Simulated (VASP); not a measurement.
# Interstitial C in a supercell of ZrN, part 3 of 6

Wanted: what interstitial C costs in ZrN and how the lattice relaxes round it. The start is a cell from a database of measured crystal structures.

VASP 6.6.1, plane waves and PAW; the level of theory is named at each step.

So far. Step 2 (The host at zero pressure): The run ended after 3 ionic steps, 0.000 eV below its first step, once forces and stress met EDIFFG = -0.02. Step 3 (The supercell without the defect): The host is treated as a metal, as its relaxation found a gap under 0.3 eV or none, and only the neutral defect is run.

The database entry behind the starting cell differs from later determinations by our own check (an axis about 0.5 % long against later determinations), so it need not match the best structure at ambient conditions.

**4. Reference C**

This step: PBE; plane waves and PAW (C) (VASP 6.6.1).

System of this step: C. The structure is cubic, space group Fd-3m (No. 227). Conventional cell: a = 3.570 Å, b = 3.570 Å, c = 3.570 Å, α = 90.00°, β = 90.00°, γ = 90.00°. Nearest to C lie 4 C at 1.55 Å.

The reference for C is its crystal, relaxed at the cutoff of the large cell.

File INCAR:

```
SYSTEM = C
PREC = Normal
ENCUT = 400
EDIFF = 1E-05
NELM = 120
ISMEAR = 0
SIGMA = 0.1
LREAL = Auto
ALGO = Fast
GGA = PE
NBANDS = 10
LORBIT = 11
LWAVE = .FALSE.
LCHARG = .FALSE.
KPAR = 4
IBRION = 2
NSW = 25
ISIF = 3
EDIFFG = -0.02
POTIM = 0.4
```

File POSCAR:

```
C
1.0
    0.0000000000      1.7850000000      1.7850000000
    1.7850000000      0.0000000000      1.7850000000
    1.7850000000      1.7850000000      0.0000000000
C
2
Direct
    0.0000000000      0.0000000000      0.0000000000
    0.2500000000      0.2500000000      0.2500000000
```

File KPOINTS:

```
Automatic mesh
0
Gamma
13 13 13
0 0 0
```

Potentials, in the order of the species: C (PBE family, release 64).

Started as:

```
> mpirun -np 4 vasp_std
```

The log of the run:

```text
[banner, memory and clock lines left out]
running    4 mpi-ranks, on    1 nodes
 distrk:  each k-point on    1 cores,    4 groups
 distr:  one band on    1 cores,    1 groups

 POSCAR found type information on POSCAR C
 POSCAR found :  1 types and       2 ions
|                                                                             |
|               ----> ADVICE to this user running VASP <----                  |
|                                                                             |
|     You have a (more or less) 'small supercell' and for smaller cells       |
|     it is recommended to use the reciprocal-space projection scheme!        |
|     The real-space optimization is not efficient for small cells and it     |
|     is also less accurate ...                                               |
|     Therefore, set LREAL=.FALSE. in the INCAR file.                         |
|                                                                             |

 LDA part: xc-table for (Slater+PW92), standard interpolation
 POSCAR, INCAR and KPOINTS ok, starting setup
 FFT: planning ... GRIDC
 FFT: planning ... GRID_SOFT
 FFT: planning ... GRID
 WAVECAR not read
 entering main loop
       N       E                     dE             d eps       ncg     rms          rms(c)
DAV:   1    -0.330144762753E+01   -0.33014E+01   -0.41886E+03  1754   0.636E+02
DAV:   2    -0.185452966757E+02   -0.15244E+02   -0.14552E+02  2302   0.107E+02
DAV:   3    -0.188203501685E+02   -0.27505E+00   -0.27462E+00  1984   0.114E+01
DAV:   4    -0.188208212333E+02   -0.47106E-03   -0.47105E-03  1814   0.551E-01
DAV:   5    -0.188208216914E+02   -0.45808E-06   -0.45808E-06  1908   0.167E-02    0.558E+00
RMM:   6    -0.183531571661E+02    0.46766E+00   -0.18379E-01  1680   0.319E+00    0.333E+00
RMM:   7    -0.181945668189E+02    0.15859E+00   -0.27381E-01  1680   0.412E+00    0.741E-01
RMM:   8    -0.181966539673E+02   -0.20871E-02   -0.91563E-03  1680   0.989E-01    0.619E-02
RMM:   9    -0.181967210222E+02   -0.67055E-04   -0.56995E-04  1677   0.237E-01    0.256E-02
RMM:  10    -0.181967284058E+02   -0.73835E-05   -0.54819E-05  1645   0.633E-02
   1 F= -.18196728E+02 E0= -.18196728E+02  d E =-.181967E+02
 curvature:   0.00 expect dE= 0.000E+00 dE for cont linesearch  0.000E+00
 trial: gam= 0.00000 g(F)=  0.184E-43 g(S)=  0.283E-02 ort = 0.000E+00 (trialstep = 0.100E+01)
 search vector abs. value=  0.283E-02
 bond charge predicted
       N       E                     dE             d eps       ncg     rms          rms(c)
DAV:   1    -0.181976196367E+02   -0.89861E-03   -0.44062E-02  1876   0.180E+00    0.192E-01
RMM:   2    -0.181971374743E+02    0.48216E-03   -0.41967E-04  1680   0.182E-01    0.108E-01
RMM:   3    -0.181969332047E+02    0.20427E-03   -0.23679E-04  1680   0.120E-01    0.100E-02
RMM:   4    -0.181969340214E+02   -0.81668E-06   -0.98497E-06  1241   0.332E-02
   2 F= -.18196934E+02 E0= -.18196934E+02  d E =-.205616E-03
 trial-energy change:   -0.000206  1 .order   -0.000089   -0.002829    0.002652
 step:   0.5479(harm=  0.5162)  dis= 0.00000  next Energy=   -18.197523 (dE=-0.794E-03)
 bond charge predicted
       N       E                     dE             d eps       ncg     rms          rms(c)
DAV:   1    -0.181976800031E+02   -0.74680E-03   -0.87760E-03  1824   0.801E-01    0.858E-02
RMM:   2    -0.181975840805E+02    0.95923E-04   -0.81961E-05  1678   0.796E-02    0.481E-02
RMM:   3    -0.181975419321E+02    0.42148E-04   -0.47319E-05  1657   0.537E-02    0.421E-03
RMM:   4    -0.181975418305E+02    0.10164E-06   -0.19685E-06   974   0.148E-02
   3 F= -.18197542E+02 E0= -.18197542E+02  d E =-.813425E-03
 curvature:  -0.26 expect dE=-0.646E-06 dE for cont linesearch -0.646E-06
 trial: gam= 0.00000 g(F)=  0.622E-44 g(S)=  0.251E-05 ort =-0.843E-04 (trialstep = 0.910E+00)
 search vector abs. value=  0.251E-05
 reached required accuracy - stopping structural energy minimisation
```

Elapsed: 2.8 s, on 4 MPI ranks of Intel Xeon Platinum 8488C (Sapphire Rapids), shared host; peak memory 0.4 GiB; 8.8 s of CPU time.

Parts of OUTCAR (step 4):

```text
  LATTYP: Found a face centered cubic cell.
 ALAT       =     3.5700000000

 Subroutine GETGRP returns: Found 48 space group operations
 (whereof 24 operations were pure point group operations)

The static configuration has the point symmetry T_d .
 The point group associated with its full space group is O_h .

 Found     84 irreducible k-points:

   k-points           NKPTS =     84   k-points in BZ     NKDIM =     84   number of bands    NBANDS=     10

   dimension x,y,z NGX =    12 NGY =   12 NGZ =   12
   dimension x,y,z NGXF=    24 NGYF=   24 NGZF=   24

   ENCUT  =  400.0 eV  29.40 Ry    5.42 a.u.   4.12  4.12  4.12*2*pi/ulx,y,z

   NELECT =       8.0000    total number of electrons

 E-fermi :  10.2055

 k-point     1 :       0.0000    0.0000    0.0000
  band No.  band energies     occupation
      1     -11.7462      2.00000
      2       9.8119      2.00000
      3       9.8130      2.00000
      4       9.8130      2.00000
      5      15.4107      0.00000
      6      15.4126      0.00000
      7      15.4126      0.00000
      8      23.2151      0.00000
      9      29.1440      0.00000
    ...

 k-point     2 :       0.0769    0.0000    0.0000
  band No.  band energies     occupation
      1     -11.5818      2.00000
      2       8.7374      2.00000
      3       9.5292      2.00000
      4       9.5302      2.00000
      5      15.7797      0.00000
      6      15.7813      0.00000
      7      16.0374      0.00000
      8      23.3595      0.00000
      9      29.4238      0.00000
    ...

  Total        0.0065901      0.0065901      0.0065901     -0.0000000      0.0000000      0.0000000
  in kB        0.9347765      0.9347765      0.9347765     -0.0000000      0.0000000      0.0000000
  external PRESSURE =       0.9347765 kB  Pullay stress =       0.0000000 kB

  energy-cutoff  :      400.00
  volume of cell :       11.30
      direct lattice vectors                 reciprocal lattice vectors
     0.000000000  1.780828064  1.780828064    -0.280768262  0.280768262  0.280768262
     1.780828064  0.000000000  1.780828064     0.280768262 -0.280768262  0.280768262
     1.780828064  1.780828064  0.000000000     0.280768262  0.280768262 -0.280768262

 POSITION                                       TOTAL-FORCE (eV/Angst)
 -----------------------------------------------------------------------------------
      0.00000      0.00000      0.00000         0.000000      0.000000     -0.000000
      0.89041      0.89041      0.89041        -0.000000     -0.000000      0.000000
 -----------------------------------------------------------------------------------
    total drift:                               -0.000000     -0.000000      0.000000

  FREE ENERGIE OF THE ION-ELECTRON SYSTEM (eV)
  ---------------------------------------------------
  free  energy   TOTEN  =       -18.1975418305 eV

  energy  without entropy=      -18.1975418305  energy(sigma->0) =      -18.19754183

 total charge
# of ion       s       p       d       tot
------------------------------------------
    1        0.833   1.757   0.000   2.590
    2        0.833   1.757   0.000   2.590
--------------------------------------------------
tot          1.666   3.513   0.000   5.180

[... 1 part as in an earlier step ...]

[... 7 further parts left out ...]
```

The gap is read on the k-mesh alone, so it is an upper bound where the band edges lie off the mesh.

The steps of the relaxation:

```tsv
step	energy less that of the first step (eV)	largest force (eV/Å)	pressure (GPa)	volume (Å³)
1	0.0000	0.0000	-3.11	11.37
2	-0.0002	0.0000	2.96	11.23
3	-0.0008	0.0000	0.09	11.30
```

```tsv
conventional cell, symmetrised	before	after	change
a (Å)	3.570	3.562	-0.2 %
b (Å)	3.570	3.562	-0.2 %
c (Å)	3.570	3.562	-0.2 %
volume (Å³/atom)	5.69	5.65	-0.7 %
```

Final coordinates:

```cif
data_structure
_symmetry_space_group_name_H-M 'P 1'
_symmetry_Int_Tables_number 1
_cell_length_a 2.5185
_cell_length_b 2.5185
_cell_length_c 2.5185
_cell_angle_alpha 60.000
_cell_angle_beta 60.000
_cell_angle_gamma 60.000
_cell_volume 11.30
loop_
_atom_site_label
_atom_site_type_symbol
_atom_site_fract_x
_atom_site_fract_y
_atom_site_fract_z
_atom_site_occupancy
C1 C 0.00000 0.00000 0.00000 1
C2 C 0.25000 0.25000 0.25000 1
```

Numbers from this step:

| Property | Result |
| --- | --- |
| electronic cycles | 18 |
| electrons | 8 |
| free energy (TOTEN) | -18.20 eV |
| Fermi energy | 10.21 eV |
| labelled metallic, from the levels on this mesh | no |
| gap on the k-mesh | 4.131 eV |
| least direct gap on the k-mesh | 5.598 eV |

The run ended after 3 ionic steps, 0.001 eV below its first step, once forces and stress met EDIFFG = -0.02.

Energy at zero smearing: -18.19754 eV.

**5. Relaxing the atoms**

This step: PBE; plane waves and PAW (N) (VASP 6.6.1).

System of this step: N2. The cell holds 2 atoms: 2 N. Cell: a = 11.000 Å, b = 11.500 Å, c = 14.000 Å, α = 90.0°, β = 90.0°, γ = 90.0°. Vacuum lies along a, b and c.

N is not exchanged here; its energy serves the host's formation enthalpy.

File INCAR:

```
SYSTEM = N
PREC = Normal
ENCUT = 400
EDIFF = 1E-05
NELM = 120
ISMEAR = 0
SIGMA = 0.01
LREAL = Auto
ALGO = Fast
GGA = PE
NBANDS = 11
LORBIT = 11
LWAVE = .FALSE.
LCHARG = .FALSE.
NCORE = 4
IBRION = 2
NSW = 20
ISIF = 2
EDIFFG = -0.03
POTIM = 0.4
MAXMIX = 40
ISYM = 0
```

File POSCAR:

```
N
1.0
   11.0000000000      0.0000000000      0.0000000000
    0.0000000000     11.5000000000      0.0000000000
    0.0000000000      0.0000000000     14.0000000000
N
2
Direct
    0.5000000000      0.5000000000      0.4607142900
    0.5000000000      0.5000000000      0.5392857100
```

File KPOINTS:

```
Automatic mesh
0
Gamma
1 1 1
0 0 0
```

Potentials, in the order of the species: N (PBE family, release 64).

Started as:

```
> mpirun -np 4 vasp_gam
```

The log of the run:

```text
[banner, memory and clock lines left out]
running    4 mpi-ranks, on    1 nodes
 distrk:  each k-point on    4 cores,    1 groups
 distr:  one band on    4 cores,    1 groups

 POSCAR found type information on POSCAR N
 POSCAR found :  1 types and       2 ions
 [... a notice as in an earlier step ...]

 LDA part: xc-table for (Slater+PW92), standard interpolation
 POSCAR, INCAR and KPOINTS ok, starting setup
 FFT: planning ... GRIDC
 FFT: planning ... GRID_SOFT
 FFT: planning ... GRID
 WAVECAR not read
 entering main loop
       N       E                     dE             d eps       ncg     rms          rms(c)
DAV:   1     0.100293102765E+03    0.10029E+03   -0.21288E+03    30   0.391E+02
DAV:   2     0.123954945241E+02   -0.87898E+02   -0.87653E+02    44   0.740E+01
DAV:   3    -0.154169259292E+02   -0.27812E+02   -0.27793E+02    28   0.765E+01
DAV:   4    -0.174750083207E+02   -0.20581E+01   -0.20563E+01    41   0.263E+01
DAV:   5    -0.174769649843E+02   -0.19567E-02   -0.19566E-02    28   0.782E-01    0.804E+00
RMM:   6    -0.167491798558E+02    0.72779E+00   -0.89213E-01    22   0.605E+00    0.456E+00
RMM:   7    -0.165902546132E+02    0.15893E+00   -0.11945E+00    22   0.673E+00    0.118E+00
RMM:   8    -0.165865716611E+02    0.36830E-02   -0.21398E-01    22   0.326E+00    0.501E-01
RMM:   9    -0.165788300114E+02    0.77416E-02   -0.25610E-02    22   0.119E+00    0.645E-02
RMM:  10    -0.165807932811E+02   -0.19633E-02   -0.91093E-03    22   0.578E-01    0.116E-01
RMM:  11    -0.165817179019E+02   -0.92462E-03   -0.15394E-03    22   0.290E-01    0.203E-02
RMM:  12    -0.165819984512E+02   -0.28055E-03   -0.16031E-04    22   0.834E-02    0.148E-02
RMM:  13    -0.165830021191E+02   -0.10037E-02   -0.16650E-04    21   0.629E-02    0.691E-03
RMM:  14    -0.165832642685E+02   -0.26215E-03   -0.11932E-04    21   0.390E-02    0.534E-03
RMM:  15    -0.165835804746E+02   -0.31621E-03   -0.81607E-05    21   0.451E-02    0.153E-02
RMM:  16    -0.165836113688E+02   -0.30894E-04   -0.25823E-05    19   0.290E-02    0.474E-03
RMM:  17    -0.165836604249E+02   -0.49056E-04   -0.18100E-05    18   0.246E-02    0.469E-03
RMM:  18    -0.165836719565E+02   -0.11532E-04   -0.15631E-06    17   0.811E-03    0.461E-03
RMM:  19    -0.165836773952E+02   -0.54387E-05   -0.14187E-06    17   0.743E-03
   1 F= -.16583677E+02 E0= -.16583677E+02  d E =-.165837E+02
 curvature:   0.00 expect dE= 0.000E+00 dE for cont linesearch  0.000E+00
 trial: gam= 0.00000 g(F)=  0.613E+00 g(S)=  0.000E+00 ort = 0.000E+00 (trialstep = 0.100E+01)
 search vector abs. value=  0.613E+00
 bond charge predicted
       N       E                     dE             d eps       ncg     rms          rms(c)
DAV:   1    -0.149852530515E+02    0.15984E+01   -0.12050E+02    22   0.876E+01    0.430E+00
RMM:   2    -0.147657857739E+02    0.21947E+00   -0.11671E+00    22   0.850E+00    0.187E+00
RMM:   3    -0.147846456554E+02   -0.18860E-01   -0.13041E-01    22   0.314E+00    0.199E+00
RMM:   4    -0.147359507726E+02    0.48695E-01   -0.33418E-01    22   0.364E+00    0.369E-01
RMM:   5    -0.147443861306E+02   -0.84354E-02   -0.42136E-02    22   0.147E+00    0.242E-01
RMM:   6    -0.147487238299E+02   -0.43377E-02   -0.40105E-02    22   0.112E+00    0.138E-01
RMM:   7    -0.147501542025E+02   -0.14304E-02   -0.36524E-03    22   0.432E-01    0.779E-02
RMM:   8    -0.147506555941E+02   -0.50139E-03   -0.12640E-03    23   0.171E-01    0.937E-02
RMM:   9    -0.147507689146E+02   -0.11332E-03   -0.24917E-04    22   0.988E-02    0.514E-02
RMM:  10    -0.147509340391E+02   -0.16512E-03   -0.65625E-04    22   0.143E-01    0.123E-02
RMM:  11    -0.147510021499E+02   -0.68111E-04   -0.38527E-05    21   0.477E-02    0.118E-02
RMM:  12    -0.147510106043E+02   -0.84544E-05   -0.50207E-06    17   0.144E-02
   2 F= -.14751011E+02 E0= -.14751011E+02  d E =0.183267E+01
[...]
3 F= -.16607412E+02 E0= -.16607412E+02  d E =-.237350E-01
[...]
4 F= -.16607681E+02 E0= -.16607681E+02  d E =-.240032E-01
[...]
5 F= -.16607674E+02 E0= -.16607674E+02  d E =-.239969E-01
[...]
6 F= -.16607676E+02 E0= -.16607676E+02  d E =-.146714E-05
 ZBRENT: can't locate minimum, use default step
 trial-energy change:   -0.000001  1 .order   -0.000001   -0.000001   -0.000001
 step:   3.2632(harm=155.8960)  dis= 0.00005  next Energy=   -16.607757 (dE=-0.826E-04)
 bond charge predicted
       N       E                     dE             d eps       ncg     rms          rms(c)
DAV:   1    -0.166076782654E+02   -0.26817E-05   -0.14810E-05    22   0.319E-02    0.165E-03
RMM:   2    -0.166076782470E+02    0.18435E-07   -0.90731E-08    11   0.308E-03
   7 F= -.16607678E+02 E0= -.16607678E+02  d E =-.390807E-05
 curvature:  -0.03 expect dE=-0.112E-05 dE for cont linesearch -0.111E-05
 trial: gam=-0.22547 g(F)=  0.381E-04 g(S)=  0.000E+00 ort = 0.696E-06 (trialstep = 0.443E-03)
 search vector abs. value=  0.377E-04
 reached required accuracy - stopping structural energy minimisation
```

Wall time 32 s (4 MPI ranks); peak memory 0.9 GiB.

OUTCAR, selected parts (step 5):

```text
   k-points           NKPTS =      1   k-points in BZ     NKDIM =      1   number of bands    NBANDS=     11

   ENCUT  =  400.0 eV  29.40 Ry    5.42 a.u.  17.94 18.75 22.83*2*pi/ulx,y,z

   NELECT =      10.0000    total number of electrons

 E-fermi :  -9.9758

 k-point     1 :       0.0000    0.0000    0.0000
  band No.  band energies     occupation
      1     -28.0891      2.00000
      2     -13.5193      2.00000
      3     -11.4588      2.00000
      4     -11.4578      2.00000
      5     -10.0946      2.00000
      6      -2.1187      0.00000
      7      -2.1177      0.00000
      8      -0.1841      0.00000
      9       0.5841      0.00000
     10       0.5900      0.00000
    ...

  Total       -1.0477207     -1.0094085     -1.2054369      0.0000001     -0.0000017     -0.0000011
  in kB       -0.9478455     -0.9131855     -1.0905272      0.0000000     -0.0000015     -0.0000010
  external PRESSURE =      -0.9838527 kB  Pullay stress =       0.0000000 kB

 POSITION                                       TOTAL-FORCE (eV/Angst)
 -----------------------------------------------------------------------------------
      5.50000      5.75000      6.44136         0.000000     -0.000001     -0.022204
      5.50000      5.75000      7.55864        -0.000000      0.000001      0.022204
 -----------------------------------------------------------------------------------
    total drift:                                0.000001     -0.000002      0.000008

  FREE ENERGIE OF THE ION-ELECTRON SYSTEM (eV)
  ---------------------------------------------------
  free  energy   TOTEN  =       -16.6076782470 eV

  energy  without entropy=      -16.6076782470  energy(sigma->0) =      -16.60767825

[... 1 part as in an earlier step ...]

[... 7 further parts left out ...]
```

Step by step:

```tsv
step	energy less that of the first step (eV)	largest force (eV/Å)
1	0.0000	2.8169
2	1.8327	14.3224
3	-0.0237	0.2823
4	-0.0240	0.0309
5	-0.0240	0.0338
6	-0.0240	0.0336
7	-0.0240	0.0222
```

The relaxed structure:

```
N
1.0
    11.00000    0.00000    0.00000
     0.00000   11.50000    0.00000
     0.00000    0.00000   14.00000
N
2
Cartesian
  5.5000 5.7500 6.4414
  5.5000 5.7500 7.5586
```

Numbers from this step:

```yaml
electronic_cycles: 52
electrons: 10
free_energy_toten: -16.61 eV
gap_between_the_highest_filled_and_lowest_empty_level: 7.976 eV
```

The run ended after 7 ionic steps, 0.024 eV below its first step, once the forces on the free atoms met EDIFFG = -0.03.

Energy at zero smearing: -16.60768 eV.

(Continued in part 4 of 6.)

[Lines on the potential files, build, host, timing and source positions are cut from VASP's logs without a mark.]

[Logs are printed without paths, hosts, clocks, repeated set-up lines and the standing remarks that a program may print on its own settings, such as how far it seeks lower states.]

[Hosts, paths, dates, database ids (printed as entryN), source tags and the programs' standing remarks are cut or masked in the printed files.]

[In band tables of VASP the shares of atoms and orbitals are scaled to a sum of 1 inside the atoms' spheres.]

[Runs that stopped without an error message from VASP are left out.]
